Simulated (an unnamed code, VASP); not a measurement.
# LaC2: VASP beside the unnamed code

Aim: how closely do two programs agree when they are given the same cell, functional and k mesh? The cell is taken from a series of VASP runs on this material, whose earlier steps may have relaxed, scaled or displaced it; both programs get it as it stands.

Method: plane waves, with VASP 6.6.1 beside it; relaxation of cell and atoms at PBE, in the unnamed code.

## Step 1: The structure

It takes space group I4/mmm (No. 139, tetragonal). The conventional cell has a = 3.934 Å, b = 3.934 Å, c = 6.572 Å, α = 90.00°, β = 90.00°, γ = 90.00°. Nearest to La lie 10 C at 2.65 to 2.85 Å. Nearest to C lie 1 C at 1.27 Å and 5 La at 2.65 to 2.85 Å. Farther neighbours are not listed.

## Step 2: VASP: relaxation of cell and atoms, PBE

The relaxed volume is the usual yardstick between codes: its relative difference is about their pressure difference at one cell divided by the bulk modulus.

Lines of VASP's logs that name or quote its potential files are left out.

Input file INCAR:

```
SYSTEM = LaC2
PREC = Accurate
ENCUT = 520
EDIFF = 1E-06
NELM = 100
ISMEAR = 1
SIGMA = 0.1
LREAL = .FALSE.
ALGO = Normal
GGA = PE
NBANDS = 15
LORBIT = 11
LWAVE = .FALSE.
LCHARG = .FALSE.
KPAR = 2
IBRION = 2
NSW = 50
ISIF = 3
EDIFFG = -0.01
```

Input file POSCAR:

```
LaC2
1.0
   -1.9670000000      1.9670000000      3.2860000000
    1.9670000000     -1.9670000000      3.2860000000
    1.9670000000      1.9670000000     -3.2860000000
La C
1 2
Direct
    0.0000000000      0.0000000000      0.0000000000
    0.5970000000      0.5970000000      0.0000000000
    0.4030000000      0.4030000000      0.0000000000
```

Input file KPOINTS:

```
Automatic mesh
0
Gamma
10 10 10
0 0 0
```

The projector-augmented-wave data sets are La and C (PBE family, release 64).

Run with:

```
mpirun -np 2 vasp_std
```

Numbers of over 12 decimals in the logs are rounded to 6 here.

The program printed:

```text
[banner, memory and clock lines left out]
running    2 mpi-ranks, on    1 nodes
 distrk:  each k-point on    1 cores,    2 groups
 distr:  one band on    1 cores,    1 groups

 POSCAR found type information on POSCAR LaC
 POSCAR found :  2 types and       3 ions
 LDA part: xc-table for (Slater+PW92), standard interpolation
 POSCAR, INCAR and KPOINTS ok, starting setup
 FFT: planning ... GRIDC
 FFT: planning ... GRID_SOFT
 FFT: planning ... GRID
 WAVECAR not read
 entering main loop
       N       E                     dE             d eps       ncg     rms          rms(c)
DAV:   1     0.166438573548E+03    0.16644E+03   -0.71375E+03  3076   0.169E+03
DAV:   2    -0.109418280736E+01   -0.16753E+03   -0.16012E+03  4368   0.255E+02
DAV:   3    -0.254866951684E+02   -0.24393E+02   -0.23007E+02  5148   0.129E+02
DAV:   4    -0.265912241160E+02   -0.11045E+01   -0.11012E+01  4824   0.274E+01
DAV:   5    -0.266535590451E+02   -0.62335E-01   -0.62082E-01  4872   0.567E+00    0.854E+00
DAV:   6    -0.238611197862E+02    0.27924E+01   -0.10982E+01  4786   0.194E+01    0.389E+00
DAV:   7    -0.238164343710E+02    0.44685E-01   -0.12686E+00  4734   0.743E+00    0.212E+00
DAV:   8    -0.238157059623E+02    0.72841E-03   -0.24933E-01  5457   0.494E+00    0.523E-01
DAV:   9    -0.238098667525E+02    0.58392E-02   -0.49793E-02  5358   0.184E+00    0.156E-01
DAV:  10    -0.238098876581E+02   -0.20906E-04   -0.34645E-03  5076   0.509E-01    0.492E-02
DAV:  11    -0.238099468601E+02   -0.59202E-04   -0.20450E-04  4823   0.116E-01    0.295E-02
DAV:  12    -0.238099595783E+02   -0.12718E-04   -0.62786E-05  5366   0.830E-02    0.595E-03
DAV:  13    -0.238099597614E+02   -0.18313E-06   -0.77152E-06  4898   0.281E-02
   1 F= -.23809960E+02 E0= -.23809586E+02  d E =-.238100E+02
[...]
2 F= -.23317161E+02 E0= -.23317070E+02  d E =0.492798E+00
[...]
3 F= -.23825044E+02 E0= -.23824807E+02  d E =-.150845E-01
[...]
4 F= -.23825385E+02 E0= -.23825131E+02  d E =-.154256E-01
[...]
5 F= -.23825396E+02 E0= -.23825138E+02  d E =-.154362E-01
[...]
6 F= -.23826217E+02 E0= -.23825987E+02  d E =-.820827E-03
 trial-energy change:   -0.000821  1 .order   -0.000812   -0.001404   -0.000221
 step:   0.9685(harm=  0.9758)  dis= 0.00177  next Energy=   -23.826236 (dE=-0.841E-03)
 bond charge predicted
       N       E                     dE             d eps       ncg     rms          rms(c)
DAV:   1    -0.238263281564E+02   -0.11089E-03   -0.43127E-03  4890   0.110E+00    0.419E-02
DAV:   2    -0.238262628836E+02    0.65273E-04   -0.13372E-04  4763   0.127E-01    0.210E-02
DAV:   3    -0.238262408894E+02    0.21994E-04   -0.79675E-05  5295   0.971E-02    0.580E-03
DAV:   4    -0.238262404680E+02    0.42145E-06   -0.26387E-06  4130   0.149E-02
   7 F= -.23826240E+02 E0= -.23826012E+02  d E =-.844539E-03
 curvature:  -0.49 expect dE=-0.902E-05 dE for cont linesearch -0.717E-06
 trial: gam=-0.01437 g(F)=  0.136E-05 g(S)=  0.171E-04 ort = 0.501E-04 (trialstep = 0.852E+00)
 search vector abs. value=  0.173E-04
 reached required accuracy - stopping structural energy minimisation
```

Parts of OUTCAR (step 2):

```text
ion  position               nearest neighbor table
   1  0.000  0.000  0.000-   2 2.65   3 2.65   2 2.85   3 2.85   2 2.85   2 2.85   2 2.85   3 2.85
                             3 2.85   3 2.85
   2  0.597  0.597  0.000-   3 1.27   1 2.65   1 2.85   1 2.85   1 2.85   1 2.85
   3  0.403  0.403  0.000-   2 1.27   1 2.65   1 2.85   1 2.85   1 2.85   1 2.85

  LATTYP: Found a body centered tetragonal cell.
 ALAT       =     3.9340000000
 C/A-ratio  =     1.6705643111

 Subroutine GETGRP returns: Found 16 space group operations
 (whereof 16 operations were pure point group operations)

The static configuration has the point symmetry D_4h.

 Found    102 irreducible k-points:

   k-points           NKPTS =    102   k-points in BZ     NKDIM =    102   number of bands    NBANDS=     15

   dimension x,y,z NGX =    32 NGY =   32 NGZ =   32
   dimension x,y,z NGXF=    64 NGYF=   64 NGZF=   64

   ENCUT  =  520.0 eV  38.22 Ry    6.18 a.u.   8.01  8.01  8.01*2*pi/ulx,y,z

   NELECT =      19.0000    total number of electrons

 k-points in reciprocal lattice and weights: Automatic mesh
   0.00000000  0.00000000  0.00000000       0.001
   0.10000000 -0.00000000  0.00000000       0.008
   0.20000000 -0.00000000  0.00000000       0.008
   0.30000000  0.00000000  0.00000000       0.008
   0.40000000  0.00000000  0.00000000       0.008
   0.50000000 -0.00000000  0.00000000       0.004
   0.10000000  0.10000000  0.00000000       0.008
   0.20000000  0.10000000  0.00000000       0.016
   0.30000000  0.10000000  0.00000000       0.016
[...]
-0.40000000 -0.40000000  0.40000000       0.002
   0.50000000  0.50000000  0.50000000       0.001

 average (electrostatic) potential at core
       1 -96.6661       2 -47.2824       3 -47.2824

 E-fermi :   7.2992

 k-point     1 :       0.0000    0.0000    0.0000
  band No.  band energies     occupation
    ...
      7       2.5265      2.00000
      8       4.0973      2.00000
      9       4.0973      2.00000
     10       7.1982      2.05227
     11       7.1982      2.05227
     12       7.8971     -0.00000
     13       9.1910     -0.00000
     14       9.7901      0.00000
     15       9.8494      0.00000

 k-point     2 :       0.1000   -0.0000    0.0000
  band No.  band energies     occupation
    ...
      6       1.8675      2.00000
      7       2.9733      2.00000
      8       3.9324      2.00000
      9       3.9335      2.00000
     10       7.2322      1.89763
     11       7.3333      0.45839
     12       8.0365     -0.00000
     13       9.3077      0.00000
     14       9.7958      0.00000
     15       9.8307      0.00000

 k-point     3 :       0.2000   -0.0000    0.0000
  band No.  band energies     occupation
    ...
      5      -6.8160      2.00000
      6       1.3987      2.00000
      7       3.1934      2.00000
      8       3.5536      2.00000
      9       3.8756      2.00000
     10       7.3840     -0.00275
     11       7.7027     -0.00000
     12       8.4338     -0.00000
     13       9.5223      0.00000
     14       9.7625      0.00000
    ...

  Total        0.0169359      0.0169359      0.0220822      0.0000000      0.0000000      0.0000000
  in kB        0.5299615      0.5299615      0.6910020      0.0000000      0.0000000      0.0000000
  external PRESSURE =       0.5836417 kB  Pullay stress =       0.0000000 kB

  energy-cutoff  :      520.00
  volume of cell :       51.20
      direct lattice vectors                 reciprocal lattice vectors
    -1.973405824  1.973405824  3.286863502     0.000000000  0.253369071  0.152120707
     1.973405824 -1.973405824  3.286863502     0.253369071  0.000000000  0.152120707
     1.973405824  1.973405824 -3.286863502     0.253369071  0.253369071  0.000000000

 POSITION                                       TOTAL-FORCE (eV/Angst)
 -----------------------------------------------------------------------------------
      0.00000     -0.00000      0.00000         0.000000      0.000000      0.000000
      0.00000      0.00000      3.93548         0.000000      0.000000      0.003757
      0.00000      0.00000      2.63824        -0.000000     -0.000000     -0.003757
 -----------------------------------------------------------------------------------
    total drift:                               -0.000000      0.000000      0.000000

  FREE ENERGIE OF THE ION-ELECTRON SYSTEM (eV)
  ---------------------------------------------------
  free  energy   TOTEN  =       -23.8262404680 eV

  energy  without entropy=      -23.8255565045  energy(sigma->0) =      -23.82601248

 reached required accuracy - stopping structural energy minimisation

 total charge
# of ion       s       p       d       f       tot
--------------------------------------------------
    1        2.010   5.684   0.638   0.163   8.495
    2        0.922   1.569   0.000   0.000   2.491
    3        0.922   1.569   0.000   0.000   2.491
--------------------------------------------------
tot          3.854   8.822   0.638   0.163  13.476

[... 3 further parts left out ...]
```

This run has no spin polarisation. Its electron count is odd, so without a moment it is a metal by construction. The run keeps the 16 symmetry operations of its start, so it cannot find a distortion of lower symmetry.

## Step 3: unnamed code: relaxation of cell and atoms, PBE

The unnamed code runs on its default PAW (the set named soft_2) files.

The same cell, functional, mesh and smearing now go to the unnamed code, which takes its cutoff from its data sets.

Input file input.yaml:

```yaml
crystal:
  lattice:
    - [-1.967, 1.967, 3.286]
    - [1.967, -1.967, 3.286]
    - [1.967, 1.967, -3.286]
  atoms:
    - { symbol: La, position: [0.0, 0.0, 0.0] }
    - { symbol: C, position: [0.597, 0.597, 0.0] }
    - { symbol: C, position: [0.403, 0.403, 0.0] }
hamiltonian:
  xc: pbe
  pseudopotentials: { kind: paw }
kpoints:
  mp_grid: { grid: [10, 10, 10] }
scf:
  occupations: { method: methfessel_paxton, width: 0.1 }
relax:
  f_tol: 0.01
  max_steps: 60
  cell: { stress_tol: 0.05 }
output:
  forces: true
  stress: true
```

Run with:

```
dft run input.yaml --threads 4 --pin off --max-ram 9216MiB --backend cpu --events-out ev --progress --plain --runs-dir out
```

The program printed:

```text
Engine: dft, aarch64-unknown-linux-gnu
Pseudopotentials: kind: paw
Pseudopotential: La, paw, valence charge 11, recommended cutoff 420 eV (normal), La.paw
Pseudopotential: C, paw, valence charge 4, recommended cutoff 420 eV (normal), C.paw
Functional definition: PBE
  parameter kappa = 0.804
  parameter beta = 0.066725
  exchange = pbe_x(kappa = kappa, mu = beta*pi^2/3)
  correlation = pbe_c(beta = beta)
Crystal: 3 atoms, lattice volume = 50.855 Å³
Basis set: ecut = 420 eV, 1007 PW (Γ), exchange–correlation on 60×60×60 points (8 copies of the dense FFT grid, shifted against one another)
Bands: 14, of which v1, the nominal top of the filled ones, is band 10 counted from 1 (9 counted from 0)
Symmetry: 16 space group operations
Space group: I4/mmm (ITA 139), of the structure as read, at distance tolerance 3.7e-5 Å
k-points: 102 of 1000
Non-local potential: La, projectors of the file, l = 0: 3, l = 1: 2, l = 2: 2, l = 3: 3
Non-local potential: C, projectors of the file, l = 0: 2, l = 1: 2, l = 2: 1
PAW form: soft (Blöchl's): semilocal exchange-correlation on the pseudo side does not see the compensation charge
PAW one-centre angular grid: La, 590 points (default); XC on 64 Gauss nodes
PAW one-centre angular grid: C, 110 points (default); XC on 64 Gauss nodes
Initial density: superposition of atomic densities (neutral atoms: chi_scale 0, normalization atom), corrected by the library's trained network
Initial wavefunctions: pseudopotential atomic-orbital guess
Functional: x = pbe(κ = 0.804, μ = 0.219515), c = pbe(β = 0.066725)
SCF iter   1: F=—  HF=-6752.450690 eV  |F-HF|=—  |Δ(HF+E_count)|=         —  Δρ=2.65e-3  dr2=6.27e-3  ethr=1.77e-3  ⟨swp⟩=4.1  Hψ=6587  notcnv=0
preconditioner: auto → Kerker (q_TF=auto, 2.315 Å⁻¹)  [metal: Δε(μ)=0.012 eV  Ē_g=11.378 eV  σ=0.100 eV  W_gap=0.10  n_scr=14 (ndim 8)  ℏωp=21.5 eV  f_vac=0.000  D(μ)=1.56/eV (n_scr^D=14)]
SCF iter   2: F=—  HF=-6752.450887 eV  |F-HF|=—  |Δ(HF+E_count)|=   1.97e-4  S|Δr|=    0.00e0  Δρ=1.26e-3  dr2=1.19e-3  ethr=3.30e-5  ⟨swp⟩=2.6  Hψ=3431  notcnv=0  defer=25
SCF iter   3: F=—  HF=-6752.451555 eV  |F-HF|=—  |Δ(HF+E_count)|=   6.68e-4  S|Δr|=    0.00e0  Δρ=4.65e-4  dr2=1.23e-4  ethr=6.25e-6  ⟨swp⟩=2.0  Hψ=1912  notcnv=0  defer=25
SCF iter   4: F=—  HF=-6752.451588 eV  |F-HF|=—  |Δ(HF+E_count)|=   3.35e-5  S|Δr|=    0.00e0  Δρ=9.04e-5  dr2=4.79e-6  ethr=6.45e-7  ⟨swp⟩=2.4  Hψ=2267  notcnv=0  defer=25
SCF iter   5: F=—  HF=-6752.451588 eV  |F-HF|=—  |Δ(HF+E_count)|=   2.28e-7  S|Δr|=    0.00e0  Δρ=2.75e-5  dr2=4.97e-7  ethr=2.52e-8  ⟨swp⟩=2.3  Hψ=2112  notcnv=0  defer=25
SCF iter   6: F=-6752.451588 eV  HF=-6752.451588 eV  |F-HF|=1.25e-8  |Δ(HF+E_count)|=   2.35e-7  S|Δr|=    0.00e0  Δρ=6.55e-6  dr2=2.54e-8  ethr=5.26e-10  ⟨swp⟩=5.0  Hψ=5274  notcnv=0
SCF 1 converged in 6 iterations: F = -6752.451588 eV  dr2 = 2.54e-8
  greatest PAW one-centre occupation: 0.972 electrons in one spin orbital (limit 2), on the La atom at site 0 (counted from 0), in its partial waves of l = 0
relax step   1: F+E_penalty+E_count = -6752.45158839 eV  Δ(F+E_penalty+E_count) = +0.000e0 eV  max|allowed force component| = 1.259e0 eV/Å  Δτ_max = 0.0000 Å  P = +2.228 GPa  Ω = 50.855 Å³  (6 SCF iters, dr2 threshold 1.00e-7 eV, accepted)
[...]
relax step   2: F+E_penalty+E_count = -6752.45874772 eV  Δ(F+E_penalty+E_count) = -7.159e-3 eV  max|allowed force component| = 3.443e-1 eV/Å  Δτ_max = 0.0070 Å  P = -0.722 GPa  Ω = 52.081 Å³  energy of the carried Pulay correction = -1.508e-3 eV  (5 SCF iters, dr2 threshold 3.00e-7 eV, accepted)
[...]
relax step   3: F+E_penalty+E_count = -6752.46443600 eV  Δ(F+E_penalty+E_count) = -5.688e-3 eV  max|allowed force component| = 3.203e-2 eV/Å  Δτ_max = 0.0027 Å  P = +0.077 GPa  Ω = 51.315 Å³  energy of the carried Pulay correction = -5.694e-4 eV  (5 SCF iters, dr2 threshold 3.00e-7 eV, accepted)
[...]
relax step   4: F+E_penalty+E_count = -6752.46450125 eV  Δ(F+E_penalty+E_count) = -6.525e-5 eV  max|allowed force component| = 2.085e-3 eV/Å  Δτ_max = 0.0001 Å  P = +0.025 GPa  Ω = 51.303 Å³  energy of the carried Pulay correction = -5.553e-4 eV  (3 SCF iters, dr2 threshold 3.00e-7 eV, accepted)
[...]
relax step   5: F+E_penalty+E_count = -6752.46449282 eV  Δ(F+E_penalty+E_count) = +8.429e-6 eV  max|allowed force component| = 5.064e-5 eV/Å  Δτ_max = 0.0001 Å  P = +0.001 GPa  Ω = 51.312 Å³  energy of the carried Pulay correction = -5.655e-4 eV  (4 SCF iters, dr2 threshold 1.18e-8 eV, accepted)
[...]
relax step   6: F+E_penalty+E_count = -6752.46508125 eV  Δ(F+E_penalty+E_count) = -5.884e-4 eV  max|allowed force component| = 4.999e-4 eV/Å  Δτ_max = 0.0000 Å  P = +0.012 GPa  Ω = 51.312 Å³  stress off target by 2.37e-2 GPa  SCF on the basis re-selected at this cell (its energy is not comparable with the rows above)  (5 SCF iters)
basis re-selected at this cell: Δ(F+E_penalty+E_count) = -5.884e-4 eV, ΔP = +0.012 GPa vs the last step (what re-selecting the basis moved, of the pressure what is left beyond the Pulay correction that the steps carried, after the strain that the cell walked since its last selection, with what the two solves' SCF thresholds leave and, on support functions, any second-order correction that the steps lacked; it is no m [...]
SCF converged after 5 iterations
Stability not checked: this state was not tested for a lower state beside it, because cold or Methfessel-Paxton smearing, or corrected tetrahedra, fill the levels in a way that the test cannot read (fill_not_monotonic; see scf.lower_state_search)
Free energy (F): -6752.465081 eV
Harris-Foulkes:  -6752.465081 eV  (|F-HF|=9.09e-13)
Internal energy: -6752.464381 eV  (E = F + TS)
E sigma→0 (E₀):  -6752.464906 eV
Entropy (-TS):   -0.000700 eV (-0.233 meV/atom)
Fermi energy:    10.361468 eV
--- Per-component energies (eV) ---
  E_band       = -29.568366
  E_kinetic    = 364.929518
  E_local      = -515.085381  (includes V_loc(G=0)·N_el)
  E_nonlocal   = 151.735868
  E_hartree    = 155.093396
  E_xc         = -234.218382
  E_vxc        = -264.821189  (∫ρ·V_xc dr)
  E_paw        = -5614.541395  (= ΣΔE_a)
  E_vpaw       = -76.513978  (= ΣTr[D̂ρ^β])
  E_aug_tail   = 0.000013  (compensation charges beyond the density's cutoff)
  E_ewald      = -1060.378019
  E_smearing   = -0.000700  (= −TS)
  E_closure    = 0.000000  (closes the sum)
  Σ components = -6752.465081   (vs F -6752.465081, Δ=0.00e0)
--- Forces (eV/Å), atoms counted from 1 ---
  atom   1  La     0.00000000     0.00000000     0.00000000
  atom   2  C      0.00000000    -0.00000000    -0.00049989
  atom   3  C      0.00000000     0.00000000     0.00049989
  max |Σ_I F_I| component: 2.78e-17 eV/Å
--- Stress (GPa, compression-positive) ---
        0.023727       0.000000       0.000000
        0.000000       0.023727      -0.000000
        0.000000       0.000000      -0.010457
  P = ⅓ Tr σ = 0.0123 GPa (0.123 kbar)
--- Relaxed structure (5 steps of the walk, 5 accepted, 1 SCFs on fresh bases) ---
  F+E_penalty+E_count = -6752.46508125 eV   max|allowed force component| = 4.999e-4 eV/Å   (the final SCF, on the basis selected at the relaxed cell)
  cell:  # Å, volume = 51.3116 Å³
    - [-1.975080, 1.975080, 3.288408]
    - [1.975080, -1.975080, 3.288408]
    - [1.975080, 1.975080, -3.288408]
  atoms:
    - { symbol: La, position: [1.2991619154478616e-19, 1.2991619154478611e-19, 0] }
    - { symbol: C, position: [0.598448, 0.598448, 0] }
    - { symbol: C, position: [0.401552, 0.401552, 0] }
```

The job ended after 6.6 s (4 threads of Arm Neoverse V1, shared host; peak memory 0.41 GiB; 24 s of CPU time).

## Step 4: Differences

Known differences besides the potentials themselves: both relaxations stop at a tolerance, which leaves soft axes loose, and VASP keeps its plane-wave basis; the cutoff is 420 eV in the unnamed code and 520 eV in VASP; VASP leaves aspherical gradient terms in its spheres out (LASPH is not set), the unnamed code keeps them; the unnamed code adds a Pulay correction to the stress that steers its cell, VASP none. Total energies have different zeros and are not compared.

Both answers:

```csv
quantity,unnamed code,VASP,difference
volume (Å³),51.31,51.20,+0.22 %
"edge a after relaxation, in the typed setting (Å)",4.315,4.312,+0.06 %
```

The walks stopped with 0.01 GPa left in the unnamed code and 0.06 GPa in VASP; each walk ends within a tolerance, so the volume difference is uncertain by about these residues over the bulk modulus, most in soft cells.

## Step 5: What came out

| Item | Value |
| --- | --- |
| difference in volume (relaxation of cell and atoms, PBE) | 0.22 % |

The difference in volume is 0.22 % (relaxation of cell and atoms, PBE), within the 1.2 % picked in this series as the mark of a large difference, as far as the stopping tolerances let one tell. Such differences can come from data sets, numerical settings and the points named under the comparisons, not from the functional's error against experiment.

[Lines on the potential files, build, host, timing and source positions are cut from VASP's logs without a mark.]

[Logs are printed without paths, hosts, clocks, repeated set-up lines and the standing remarks that a program may print on its own settings, such as how far it seeks lower states.]

[Hosts, paths, dates, database ids (printed as entryN), source tags and the programs' standing remarks are cut or masked in the printed files.]
